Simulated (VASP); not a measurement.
# NbReSi (P-62m) in VASP: single point with r2SCAN+D4

Aim: the single point of NbReSi with r2SCAN+D4.

Everything below comes from runs of VASP 6.6.1. Logs are shortened: lines on timing, memory, paths and dates and some standing lists are left out, and cuts for length are marked.

### 1 The cell of the first run

Symmetry: P-62m, No. 189, hexagonal system. Conventional cell: a = 6.906 Å, b = 6.906 Å, c = 3.342 Å, α = 90.00°, β = 90.00°, γ = 120.00°. Nb (site symmetry m2m) has 5 Si at 2.69 to 2.78 Å and 6 Re at 2.88 to 2.95 Å and 2 Nb at 3.34 Å within 3.5 Å. Si (site symmetry -6) has 3 Re at 2.60 Å and 6 Nb at 2.69 Å and 2 Si at 3.34 Å within 3.4 Å. Within 3.2 Å of Si (site symmetry -62m) lie 6 Re at 2.45 Å and 3 Nb at 2.78 Å. Within 3.2 Å of Re (site symmetry m2m) lie 4 Si at 2.45 to 2.60 Å and 6 Nb at 2.88 to 2.95 Å and 2 Re at 3.09 Å.

### 2 Single point, r2SCAN+D4

File POSCAR:

```
NbReSi
1.0
    6.9061098918      0.0000000000      0.0000000000
   -3.4530498801      5.9808623294      0.0000000000
    0.0000000000      0.0000000000      3.3420683990
Nb Si Re
3 3 3
Direct
    0.4018500000      0.4018500000      0.5000000000
    0.5981500000      0.0000000000      0.5000000000
    0.0000000000      0.5981500000      0.5000000000
    0.6666666667      0.3333333333      0.0000000000
    0.3333333333      0.6666666667      0.0000000000
    0.0000000000      0.0000000000      0.5000000000
    0.7414400000      0.7414400000      0.0000000000
    0.2585600000      0.0000000000      0.0000000000
    0.0000000000      0.2585600000      0.0000000000
```

File INCAR.step1:

```
SYSTEM = NbReSi
  ALGO = Normal
  EDIFF = 1E-4
  ENCUT = 520
  GGA = PE
  ISMEAR = 0
  LASPH = .True.
  LCHARG = .False.
  LREAL = .False.
  LWAVE = .True.
  NBANDS = 46
  NELM = 80
  PREC = Accurate
  SIGMA = 0.1
```

File INCAR.step2:

```
SYSTEM = NbReSi
  ALGO = Normal
  EDIFF = 1E-6
  ENCUT = 520
  ISIF = 2
  ISMEAR = 0
  ISTART = 1
  IVDW = 13
  LASPH = .True.
  LCHARG = .False.
  LMIXTAU = .True.
  LREAL = .False.
  LWAVE = .False.
  METAGGA = R2SCAN
  NBANDS = 46
  NELM = 80
  PREC = Accurate
  SIGMA = 0.1
  VDW_A1 = 0.51559235
  VDW_A2 = 5.77342911
  VDW_S6 = 1.0
  VDW_S8 = 0.6018749
```

File KPOINTS:

```
k-points
0
Gamma
  5 5 8
  0 0 0
```

Potentials or basis: VASP PAW PBE potentials, release 64 (Nb_sv, Si, Re).

The run is started by

```bash
cat potpaw_PBE.64/Nb_sv/POTCAR potpaw_PBE.64/Si/POTCAR potpaw_PBE.64/Re/POTCAR > POTCAR
cp INCAR.step1 INCAR
mpirun -np 1 vasp_std > vasp.out
cp INCAR.step2 INCAR
mpirun -np 1 vasp_std > vasp.out
```

OUTCAR:

```text
SYSTEM = NbReSi
   EDIFF = 1E-6
   ENCUT = 520
   ISIF = 2
   ISMEAR = 0
   ISTART = 1
   IVDW = 13
   LASPH = .True.
   LREAL = .False.
   METAGGA = R2SCAN
   NELM = 80
   PREC = Accurate

 ion  position               nearest neighbor table
   1  0.402  0.402  0.500-   5 2.69   5 2.69   4 2.69   4 2.69   6 2.78   7 2.88   7 2.88   8 2.95
                             8 2.95   9 2.95   9 2.95
   2  0.598  0.000  0.500-   4 2.69   4 2.69   5 2.69   5 2.69   6 2.78   8 2.88   8 2.88   7 2.95
                             7 2.95   9 2.95   9 2.95
   3  0.000  0.598  0.500-   4 2.69   4 2.69   5 2.69   5 2.69   6 2.78   9 2.88   9 2.88   8 2.95
                             8 2.95   7 2.95   7 2.95
   4  0.667  0.333  0.000-   7 2.60   9 2.60   8 2.60   2 2.69   2 2.69   1 2.69   1 2.69   3 2.69
                             3 2.69
   5  0.333  0.667  0.000-   8 2.60   9 2.60   7 2.60   1 2.69   1 2.69   2 2.69   2 2.69   3 2.69
                             3 2.69
   6  0.000  0.000  0.500-   9 2.45   9 2.45   7 2.45   7 2.45   8 2.45   8 2.45   3 2.78   1 2.78
                             2 2.78
   7  0.741  0.741  0.000-   6 2.45   6 2.45   4 2.60   5 2.60   1 2.88   1 2.88   2 2.95   2 2.95
                             3 2.95   3 2.95   9 3.09   8 3.09
   8  0.259  0.000  0.000-   6 2.45   6 2.45   5 2.60   4 2.60   2 2.88   2 2.88   1 2.95   1 2.95
                             3 2.95   3 2.95   9 3.09   7 3.09
   9  0.000  0.259  0.000-   6 2.45   6 2.45   5 2.60   4 2.60   3 2.88   3 2.88   2 2.95   2 2.95
                             1 2.95   1 2.95   7 3.09   8 3.09

  LATTYP: Found a hexagonal cell.
 ALAT       =     6.9061098918
 C/A-ratio  =     0.4839292237

  Lattice vectors:

 A1 = (   6.9061098918,   0.0000000000,   0.0000000000)
 A2 = (  -3.4530498801,   5.9808623294,   0.0000000000)
 A3 = (   0.0000000000,   0.0000000000,   3.3420683990)

Analysis of symmetry for initial positions (statically):
=====================================================================
 Subroutine PRICEL returns:
 Original cell was already a primitive cell.

 Routine SETGRP: Setting up the symmetry group for a
 hexagonal supercell.

 Subroutine GETGRP returns: Found 12 space group operations
 (whereof 12 operations were pure point group operations)
 out of a pool of 24 trial point group operations.

The static configuration has the point symmetry D_3h.

Analysis of symmetry for dynamics (positions and initial velocities):
=====================================================================
 Subroutine PRICEL returns:
 Original cell was already a primitive cell.

 Routine SETGRP: Setting up the symmetry group for a
 hexagonal supercell.

 Subroutine GETGRP returns: Found 12 space group operations
 (whereof 12 operations were pure point group operations)
 out of a pool of 24 trial point group operations.

The dynamic configuration has the point symmetry D_3h.

 Subroutine INISYM returns: Found 12 space group operations
 (whereof 12 operations are pure point group operations),
 and found     1 'primitive' translations

----------------------------------------------------------------------------------------

                                     Primitive cell

  volume of cell :     138.0424

  direct lattice vectors                    reciprocal lattice vectors
     6.906109892  0.000000000  0.000000000     0.144799318  0.083599862  0.000000000
    -3.453049880  5.980862329  0.000000000     0.000000000  0.167199970  0.000000000
     0.000000000  0.000000000  3.342068399     0.000000000  0.000000000  0.299215899

  length of vectors
     6.906109892  6.906103654  3.342068399     0.167199819  0.167199970  0.299215899

  position of ions in fractional coordinates (direct lattice)
     0.401850000  0.401850000  0.500000000
     0.598150000  0.000000000  0.500000000
     0.000000000  0.598150000  0.500000000
     0.666666667  0.333333333  0.000000000
     0.333333333  0.666666667  0.000000000
     0.000000000  0.000000000  0.500000000
     0.741440000  0.741440000  0.000000000
     0.258560000  0.000000000  0.000000000
     0.000000000  0.258560000  0.000000000

  ion indices of the primitive-cell ions
   primitive index   ion index
                 1           1
                 2           2
                 3           3
                 4           4
                 5           5
                 6           6
                 7           7
                 8           8
                 9           9

----------------------------------------------------------------------------------------

 KPOINTS: k-points

Automatic generation of k-mesh.
 Grid dimensions read from file:
 generate k-points for:    5    5    8

 Generating k-lattice:

  Cartesian coordinates                     Fractional coordinates (reciprocal lattice)
     0.028959864  0.016719972  0.000000000     0.200000000  0.000000000  0.000000000
     0.000000000  0.033439994  0.000000000     0.000000000  0.200000000  0.000000000
     0.000000000  0.000000000  0.037401987     0.000000000  0.000000000  0.125000000

  Length of vectors
     0.033439964  0.033439994  0.037401987

  Shift w.r.t. Gamma in fractional coordinates (k-lattice)
     0.000000000  0.000000000  0.000000000

 Subroutine IBZKPT returns following result:
 ===========================================

 Found     25 irreducible k-points:

 Following reciprocal coordinates:
            Coordinates               Weight
  0.000000  0.000000  0.000000      1.000000
  0.200000  0.000000  0.000000      6.000000
  0.400000  0.000000  0.000000      6.000000
  0.200000  0.200000  0.000000      6.000000
  0.400000  0.200000  0.000000      6.000000
  0.000000  0.000000  0.125000      2.000000
[... 16 lines left out ...]
  0.400000  0.000000  0.500000      6.000000
  0.200000  0.200000  0.500000      6.000000
   k-points           NKPTS =     25   k-points in BZ     NKDIM =     25   number of bands    NBANDS=     46
   number of dos      NEDOS =    301   number of ions     NIONS =      9
   total plane-waves  NPLWV =  81648
   dimension x,y,z NGX =    54 NGY =   54 NGZ =   28
   dimension x,y,z NGXF=   108 NGYF=  108 NGZF=   56
   ions per type =               3   3   3
   NGX,Y,Z   is equivalent  to a cutoff of  13.00, 13.00, 13.93 a.u.
   NGXF,Y,Z  is equivalent  to a cutoff of  26.00, 26.00, 27.86 a.u.
 SYSTEM =  NbReSi
   PREC   = accura    normal or accurate (medium, high low for compatibility)
   ISTART =      1    job   : 0-new  1-cont  2-samecut
   ICHARG =      0    charge: 1-file 2-atom 10-const
   ISPIN  =      1    spin polarized calculation?
   LNONCOLLINEAR =      F non collinear calculations
   LSORBIT =      F    spin-orbit coupling
   LASPH  =      T    aspherical Exc in radial PAW
   ENCUT  =  520.0 eV  38.22 Ry    6.18 a.u.  12.84 12.84  6.21*2*pi/ulx,y,z
   NELM   =     80;   NELMIN=  2; NELMDL=  0     # of ELM steps
   EDIFF  = 0.1E-05   stopping-criterion for ELM
   LREAL  =      F    real-space projection
   EDIFFG = 0.1E-04   stopping-criterion for IOM
   NSW    =      0    number of steps for IOM
   IBRION =     -1    ionic relax: 0-MD 1-quasi-New 2-CG
   NFREE  =      0    steps in history (QN), initial steepest desc. (CG)
   ISIF   =      2    stress and relaxation
   ISYM   =      2    0-nonsym 1-usesym 2-fastsym
   POTIM  = 0.5000    time-step for ionic-motion
   TEBEG  =    0.0;   TEEND  =   0.0 temperature during run
   PSTRESS=    0.0 pullay stress
   NELECT =      72.0000    total number of electrons
   NUPDOWN=      -1.0000    fix difference up-down
   EMIN   =  10.00;   EMAX   =-10.00  energy-range for DOS
   EFERMI =   0.00;   METHOD = LEGACY
   ISMEAR =     0;   SIGMA  =   0.10  broadening in eV -4-tet -1-fermi 0-gaus
   EFERMI_NEDOS =   21; number of points for ismear=-14 and -15
   IALGO  =     38    algorithm
   IMIX   =      4    mixing-type and parameters
     AMIX     =   0.40;   BMIX     =  1.00
     AMIX_MAG =   1.60;   BMIX_MAG =  1.00
  volume/ion in A,a.u.               =      15.34       103.51
  Fermi-wavevector in a.u.,A,eV,Ry     =   1.317796  2.490273 23.627684  1.736586
  Thomas-Fermi vector in A             =   2.447811
   LORBIT       =      0    0 simple, 1 ext, 2 COOP (PROOUT), +10 PAW based schemes
   METAGGA = R2SCAN    functional components
   LHFCALC =     F    Hartree Fock is set to
   AEXX    =    0.0000 exact exchange contribution
   IVDW    =    13    specifies the selected vdW correction
   LEPSILON=     F    determine dielectric tensor
   LRPA    =     F    only Hartree local field effects (RPA)
 non-spin polarized calculation
 Gauss-broadening in eV      SIGMA  =   0.10
  energy-cutoff  :      520.00
  volume of cell :      138.04
 maximum number of plane-waves:      3750
 NGX is ok and might be reduce to    54
   NGX = 25   NGY = 25   NGZ = 13

 number of electron      72.0000000 magnetization

 Free energy of the ion-electron system (eV)
  ---------------------------------------------------
  ext. energy  EPLUGINS =         0.00000000
  ---------------------------------------------------
  free energy    TOTEN  =      -263.22031299 eV

  energy without entropy =     -263.19021569  energy(sigma->0) =     -263.20526434

 E-fermi :  10.6925     XC(G=0): -13.6517

 val. band max:       10.6719913177   @ k =   0.4000   0.0000   0.1250
 cond. band min:      10.6930039226   @ k =   0.4000   0.2000   0.5000
 fundamental gap:      0.0210126049
 Fermi energy:        10.6924590945

 k-point     1 :       0.0000    0.0000    0.0000
  band No.  band energies     occupation
      1     -46.7470      2.00000
      2     -46.7371      2.00000
      3     -46.7371      2.00000
      4     -22.2548      2.00000
      5     -22.1716      2.00000
      6     -22.1716      2.00000
[... 38 lines left out ...]
     45      12.1143      0.00000
     46      12.5314      0.00000
[... 1086 lines left out ...]
      6     -22.1939      2.00000
[... 38 lines left out ...]
     45      13.1249      0.00000
     46      13.3893      0.00000

 [... further k-points ...]

------------------------ aborting loop because EDIFF is reached ----------------------------------------

  DFT-D4 for vdW energy calculation

  Edisp (eV):   -1.49128

  FORCE on cell =-STRESS in cart. coord.  units (eV):
  Direction    XX          YY          ZZ          XY          YZ          ZX
  --------------------------------------------------------------------------------------
  -------------------------------------------------------------------------------------
  Total      -8.33841    -8.33840    -7.89800    -0.00001     0.00000    -0.00000
  in kB     -96.77905   -96.77891   -91.66748    -0.00008     0.00000    -0.00000
  external pressure =      -95.08 kB  Pullay stress =        0.00 kB

 VOLUME and BASIS-vectors are now :
 -----------------------------------------------------------------------------
  energy-cutoff  :      520.00
  volume of cell :      138.04
      direct lattice vectors                 reciprocal lattice vectors
     6.906109892  0.000000000  0.000000000     0.144799318  0.083599862  0.000000000
    -3.453049880  5.980862329  0.000000000     0.000000000  0.167199970  0.000000000
     0.000000000  0.000000000  3.342068399     0.000000000  0.000000000  0.299215899

 POSITION                                       TOTAL-FORCE (eV/Angst)
 -----------------------------------------------------------------------------------
      1.38761      2.40341      1.67103        -0.000256     -0.000443     -0.000000
      4.13089      0.00000      1.67103         0.000512      0.000000      0.000000
     -2.06544      3.57745      1.67103        -0.000256      0.000443      0.000000
      3.45306      1.99362      0.00000        -0.000000      0.000000      0.000000
      0.00000      3.98724      0.00000        -0.000000     -0.000000      0.000000
      0.00000      0.00000      1.67103        -0.000000      0.000000      0.000000
      2.56024      4.43445      0.00000         0.046332      0.080249      0.000000
      1.78564      0.00000      0.00000        -0.092663      0.000000      0.000000
     -0.89282      1.54641      0.00000         0.046332     -0.080249      0.000000
 -----------------------------------------------------------------------------------
    total drift:                               -0.000015     -0.000050     -0.000001

  FREE ENERGIE OF THE ION-ELECTRON SYSTEM (eV)
  ---------------------------------------------------
  free  energy   TOTEN  =      -264.7115931918 eV

  energy  without entropy=     -264.6814958929  energy(sigma->0) =     -264.69654454
```

It took 9 min on 1 thread of Intel Xeon 6975P-C (Granite Rapids), shared host; peak memory 0.38 GiB.

What came out:

```
Free energy                : -264.7116 eV
Pressure                   : -9.5 GPa
Largest force              : 0.093 eV/Å
Band gap on the k mesh     : zero (bands 36 and 37 overlap by 1.13 eV)
Dispersion energy per atom : -0.166 eV
```

Forces in eV/Å, atoms in the order of the input:
```
Nb   0.000  0.000  0.000
Nb   0.001  0.000  0.000
Nb   0.000  0.000  0.000
Si   0.000  0.000  0.000
Si   0.000  0.000  0.000
Si   0.000  0.000  0.000
Re   0.046  0.080  0.000
Re  -0.093  0.000  0.000
Re   0.046 -0.080  0.000
```

Stress tensor (GPa, compression positive):
```
-9.68  0.00  0.00
 0.00 -9.68  0.00
 0.00  0.00 -9.17
```

Caveat: the cell stands under tension; the PAW data sets were made with another functional, which shifts forces and pressure a little; spin-orbit coupling is left out, which moves the levels of the heavy elements.

The gap in the log of VASP goes by the Fermi energy; the results here count the filled bands.